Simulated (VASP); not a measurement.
# MgRh (Pm-3m) in VASP: further runs

The runs below take MgRh through single point, with PBEsol, PBEsol+D3(BJ).

Program: VASP 6.6.1. These are calculated values, not measurements. Logs are shortened: lines on timing, memory, paths and dates and some standing lists are left out, and cuts for length are marked.

**1. Starting point**

It takes space group Pm-3m (No. 221, cubic). Conventional cell: a = 3.099 Å, b = 3.099 Å, c = 3.099 Å, α = 90.00°, β = 90.00°, γ = 90.00°. Around Mg (site symmetry m-3m) lie 8 Rh at 2.68 Å. Around Rh (site symmetry m-3m) lie 8 Mg at 2.68 Å.

**2. Single point, PBEsol (volume scaled by 1, PAW files)**

Contents of INCAR:

```
PREC = Accurate ; ENCUT = 520
EDIFF = 1E-7 ; ISMEAR = -1
SIGMA = 0.05 ; LREAL = F
LASPH = T ; NELM = 60
ALGO = Normal ; ISIF = 2
LWAVE = F ; LCHARG = T
GGA = PS ; LELF = T
LVHAR = T ; NBANDS = 16
```

Contents of KPOINTS:

```
regular mesh
0
Gamma
  12 12 12
```

Contents of POSCAR:

```
MgRh
1.0
    3.0992000000      0.0000000000      0.0000000000
    0.0000000000      3.0992000000      0.0000000000
    0.0000000000      0.0000000000      3.0992000000
Mg Rh
1 1
Direct
    0.0000000000      0.0000000000      0.0000000000
    0.5000000000      0.5000000000      0.5000000000
```

Potentials or basis: VASP PAW PBE potentials, release 64 (Mg, Rh_pv).

Started as:

```
> cat potpaw_PBE.64/Mg/POTCAR potpaw_PBE.64/Rh_pv/POTCAR > POTCAR
> mpirun -np 1 vasp_std > vasp.out
```

OUTCAR:

```text
PREC = Accurate
   ENCUT = 520
   EDIFF = 1E-7
   ISMEAR = -1
   LREAL = F
   LASPH = T
   NELM = 60
   ISIF = 2
   GGA = PS

 ion  position               nearest neighbor table
   1  0.000  0.000  0.000-   2 2.68   2 2.68   2 2.68   2 2.68   2 2.68   2 2.68   2 2.68   2 2.68

   2  0.500  0.500  0.500-   1 2.68   1 2.68   1 2.68   1 2.68   1 2.68   1 2.68   1 2.68   1 2.68

  LATTYP: Found a simple cubic cell.
 ALAT       =     3.0992000000

  Lattice vectors:

 A1 = (   3.0992000000,   0.0000000000,   0.0000000000)
 A2 = (   0.0000000000,   3.0992000000,   0.0000000000)
 A3 = (   0.0000000000,   0.0000000000,   3.0992000000)

Analysis of symmetry for initial positions (statically):
=====================================================================
 Subroutine PRICEL returns:
 Original cell was already a primitive cell.

 Routine SETGRP: Setting up the symmetry group for a
 simple cubic supercell.

 Subroutine GETGRP returns: Found 48 space group operations
 (whereof 48 operations were pure point group operations)
 out of a pool of 48 trial point group operations.

The static configuration has the point symmetry O_h .

Analysis of symmetry for dynamics (positions and initial velocities):
=====================================================================
 Subroutine PRICEL returns:
 Original cell was already a primitive cell.

 Routine SETGRP: Setting up the symmetry group for a
 simple cubic supercell.

 Subroutine GETGRP returns: Found 48 space group operations
 (whereof 48 operations were pure point group operations)
 out of a pool of 48 trial point group operations.

The dynamic configuration has the point symmetry O_h .

 Subroutine INISYM returns: Found 48 space group operations
 (whereof 48 operations are pure point group operations),
 and found     1 'primitive' translations

----------------------------------------------------------------------------------------

                                     Primitive cell

  volume of cell :      29.7679

  direct lattice vectors                    reciprocal lattice vectors
     3.099200000  0.000000000  0.000000000     0.322663913  0.000000000  0.000000000
     0.000000000  3.099200000  0.000000000     0.000000000  0.322663913  0.000000000
     0.000000000  0.000000000  3.099200000     0.000000000  0.000000000  0.322663913

  length of vectors
     3.099200000  3.099200000  3.099200000     0.322663913  0.322663913  0.322663913

  position of ions in fractional coordinates (direct lattice)
     0.000000000  0.000000000  0.000000000
     0.500000000  0.500000000  0.500000000

  ion indices of the primitive-cell ions
   primitive index   ion index
                 1           1
                 2           2

----------------------------------------------------------------------------------------

 KPOINTS: regular mesh

Automatic generation of k-mesh.
 Grid dimensions read from file:
 generate k-points for:   12   12   12

 Generating k-lattice:

  Cartesian coordinates                     Fractional coordinates (reciprocal lattice)
     0.026888659  0.000000000  0.000000000     0.083333333  0.000000000  0.000000000
     0.000000000  0.026888659  0.000000000     0.000000000  0.083333333  0.000000000
     0.000000000  0.000000000  0.026888659     0.000000000  0.000000000  0.083333333

  Length of vectors
     0.026888659  0.026888659  0.026888659

  Shift w.r.t. Gamma in fractional coordinates (k-lattice)
     0.000000000  0.000000000  0.000000000

 Subroutine IBZKPT returns following result:
 ===========================================

 Found     84 irreducible k-points:

 Following reciprocal coordinates:
            Coordinates               Weight
  0.000000  0.000000  0.000000      1.000000
  0.083333  0.000000  0.000000      6.000000
  0.166667  0.000000  0.000000      6.000000
  0.250000  0.000000  0.000000      6.000000
  0.333333  0.000000  0.000000      6.000000
  0.416667  0.000000  0.000000      6.000000
[... 16 lines left out ...]
  0.333333  0.333333  0.000000     12.000000
  0.416667  0.333333  0.000000     24.000000
 [... further k-points ...]
   k-points           NKPTS =     84   k-points in BZ     NKDIM =     84   number of bands    NBANDS=     16
   number of dos      NEDOS =    301   number of ions     NIONS =      2
   total plane-waves  NPLWV =  13824
   dimension x,y,z NGX =    24 NGY =   24 NGZ =   24
   dimension x,y,z NGXF=    48 NGYF=   48 NGZF=   48
   ions per type =               1   1
   NGX,Y,Z   is equivalent  to a cutoff of  12.87, 12.87, 12.87 a.u.
   NGXF,Y,Z  is equivalent  to a cutoff of  25.75, 25.75, 25.75 a.u.
 SYSTEM =  unknown system
   PREC   = accura    normal or accurate (medium, high low for compatibility)
   ISTART =      0    job   : 0-new  1-cont  2-samecut
   ICHARG =      2    charge: 1-file 2-atom 10-const
   ISPIN  =      1    spin polarized calculation?
   LNONCOLLINEAR =      F non collinear calculations
   LSORBIT =      F    spin-orbit coupling
   LASPH  =      T    aspherical Exc in radial PAW
   ENCUT  =  520.0 eV  38.22 Ry    6.18 a.u.   5.76  5.76  5.76*2*pi/ulx,y,z
   NELM   =     60;   NELMIN=  2; NELMDL= -5     # of ELM steps
   EDIFF  = 0.1E-06   stopping-criterion for ELM
   LREAL  =      F    real-space projection
   EDIFFG = 0.1E-05   stopping-criterion for IOM
   NSW    =      0    number of steps for IOM
   IBRION =     -1    ionic relax: 0-MD 1-quasi-New 2-CG
   NFREE  =      0    steps in history (QN), initial steepest desc. (CG)
   ISIF   =      2    stress and relaxation
   ISYM   =      2    0-nonsym 1-usesym 2-fastsym
   POTIM  = 0.5000    time-step for ionic-motion
   TEBEG  =    0.0;   TEEND  =   0.0 temperature during run
   PSTRESS=    0.0 pullay stress
   NELECT =      17.0000    total number of electrons
   NUPDOWN=      -1.0000    fix difference up-down
   EMIN   =  10.00;   EMAX   =-10.00  energy-range for DOS
   EFERMI =   0.00;   METHOD = LEGACY
   ISMEAR =    -1;   SIGMA  =   0.05  broadening in eV -4-tet -1-fermi 0-gaus
   EFERMI_NEDOS =   21; number of points for ismear=-14 and -15
   IALGO  =     38    algorithm
   IMIX   =      4    mixing-type and parameters
     AMIX     =   0.40;   BMIX     =  1.00
     AMIX_MAG =   1.60;   BMIX_MAG =  1.00
  volume/ion in A,a.u.               =      14.88       100.44
  Fermi-wavevector in a.u.,A,eV,Ry     =   1.358235  2.566692 25.100054  1.844802
  Thomas-Fermi vector in A             =   2.485085
   LORBIT       =      0    0 simple, 1 ext, 2 COOP (PROOUT), +10 PAW based schemes
   GGA     = PS    functional components
   LHFCALC =     F    Hartree Fock is set to
   AEXX    =    0.0000 exact exchange contribution
   IVDW    =     0    specifies the selected vdW correction
   LEPSILON=     F    determine dielectric tensor
   LRPA    =     F    only Hartree local field effects (RPA)
 non-spin polarized calculation
  energy-cutoff  :      520.00
  volume of cell :       29.77
 maximum number of plane-waves:       840
 NGX is ok and might be reduce to    24
   NGX = 11   NGY = 11   NGZ = 11

 number of electron      17.0000011 magnetization

 Free energy of the ion-electron system (eV)
  ---------------------------------------------------
  ext. energy  EPLUGINS =         0.00000000
  ---------------------------------------------------
  free energy    TOTEN  =       -10.63927920 eV

  energy without entropy =      -10.63088599  energy(sigma->0) =      -10.63508259

 E-fermi :   6.5988     XC(G=0): -11.8143

 val. band max:        6.5906548898   @ k =   0.5000   0.4167   0.0833
 cond. band min:       6.6323208669   @ k =   0.4167   0.4167   0.1667
 fundamental gap:      0.0416659771
 Fermi energy:         6.5988486935

 k-point     1 :       0.0000    0.0000    0.0000
  band No.  band energies     occupation
      1     -38.5231      2.00000
      2     -38.5231      2.00000
      3     -38.5231      2.00000
      4      -0.4066      2.00000
      5       3.6896      2.00000
      6       3.6896      2.00000
[... 8 lines left out ...]
     15      23.3681      0.00000
     16      26.9517      0.00000

 k-point     2 :       0.0833    0.0000    0.0000
  band No.  band energies     occupation
      1     -38.5293      2.00000
      2     -38.5226      2.00000
      3     -38.5226      2.00000
      4      -0.2836      2.00000
      5       3.7203      2.00000
      6       3.7466      2.00000
[... 8 lines left out ...]
     15      23.7697      0.00000
     16      26.5649      0.00000

 k-point     3 :       0.1667    0.0000    0.0000
  band No.  band energies     occupation
      1     -38.5464      2.00000
      2     -38.5213      2.00000
      3     -38.5213      2.00000
      4       0.0759      2.00000
      5       3.8058      2.00000
      6       3.8992      2.00000
[... 8 lines left out ...]
     15      25.0007      0.00000
     16      25.5853      0.00000

 k-point     4 :       0.2500    0.0000    0.0000
  band No.  band energies     occupation
      1     -38.5696      2.00000
      2     -38.5195      2.00000
      3     -38.5195      2.00000
      4       0.6411      2.00000
      5       3.9271      2.00000
      6       4.0884      2.00000
[... 8 lines left out ...]
     15      24.3716      0.00000
     16      24.3716      0.00000
[... 324 lines left out ...]
 k-point    22 :       0.5000    0.2500    0.0000
  band No.  band energies     occupation
      1     -38.6107      2.00000
      2     -38.5609      2.00000
      3     -38.5121      2.00000
      4       3.2500      2.00000
      5       3.3661      2.00000
      6       4.8284      2.00000
[... 8 lines left out ...]
     15      21.4568      0.00000
     16      23.4497      0.00000

 k-point    23 :       0.3333    0.3333    0.0000
  band No.  band energies     occupation
      1     -38.5862      2.00000
      2     -38.5850      2.00000
      3     -38.5121      2.00000
      4       2.6192      2.00000
      5       3.8257      2.00000
      6       5.3352      2.00000
[... 8 lines left out ...]
     15      22.9545      0.00000
     16      22.9716      0.00000

 k-point    24 :       0.4167    0.3333    0.0000
  band No.  band energies     occupation
      1     -38.6021      2.00000
      2     -38.5839      2.00000
      3     -38.5107      2.00000
      4       2.8999      2.00000
      5       3.7634      2.00000
      6       5.4717      2.00000
[... 8 lines left out ...]
     15      22.3947      0.00000
     16      22.6604      0.00000

 [... further k-points ...]

------------------------ aborting loop because EDIFF is reached ----------------------------------------

  FORCE on cell =-STRESS in cart. coord.  units (eV):
  Direction    XX          YY          ZZ          XY          YZ          ZX
  --------------------------------------------------------------------------------------
  -------------------------------------------------------------------------------------
  Total       -0.3593175     -0.3593175     -0.3593175      0.0000000      0.0000000      0.0000000
  in kB      -19.3392755    -19.3392755    -19.3392755      0.0000000      0.0000000      0.0000000
  external PRESSURE =     -19.3392755 kB  Pullay stress =       0.0000000 kB

 VOLUME and BASIS-vectors are now :
 -----------------------------------------------------------------------------
  energy-cutoff  :      520.00
  volume of cell :       29.77
      direct lattice vectors                 reciprocal lattice vectors
     3.099200000  0.000000000  0.000000000     0.322663913  0.000000000  0.000000000
     0.000000000  3.099200000  0.000000000     0.000000000  0.322663913  0.000000000
     0.000000000  0.000000000  3.099200000     0.000000000  0.000000000  0.322663913

 POSITION                                       TOTAL-FORCE (eV/Angst)
 -----------------------------------------------------------------------------------
      0.00000      0.00000      0.00000         0.000000      0.000000      0.000000
      1.54960      1.54960      1.54960         0.000000      0.000000      0.000000
 -----------------------------------------------------------------------------------
    total drift:                                0.000000     -0.000000     -0.000000

  FREE ENERGIE OF THE ION-ELECTRON SYSTEM (eV)
  ---------------------------------------------------
  free  energy   TOTEN  =       -10.6392791975 eV

  energy  without entropy=      -10.6308859869  energy(sigma->0) =      -10.63508259
```

Wall time 38 s (1 thread of AMD EPYC 7R13, shared host); peak memory 0.17 GiB.

What came out:

```
Free energy            : -10.6393 eV
Pressure               : -1.9 GPa
Band gap on the k mesh : none (metal or under the smearing width)
```

Levels at points of the mesh, in eV from the Fermi level:
```
           k point  band 6  band 7  band 8  band 9  band 10  band 11  band 12  band 13
(0.00, 0.00, 0.00)   -2.91   -0.19   -0.19   -0.19     8.31     8.31     8.31    11.47
(0.50, 0.00, 0.00)   -2.41   -1.23   -1.23   -0.05     1.70     9.25    11.73    11.73
(0.50, 0.50, 0.00)   -1.08   -1.08    0.68    0.69     0.69     4.54     7.38    14.51
(0.50, 0.50, 0.50)   -3.10    0.74    0.74    4.56     4.56     4.56     7.52     9.17
```

Caveat: the PAW data sets were made with another functional, which shifts forces and pressure a little.

(Continued in part 2 of 2.)
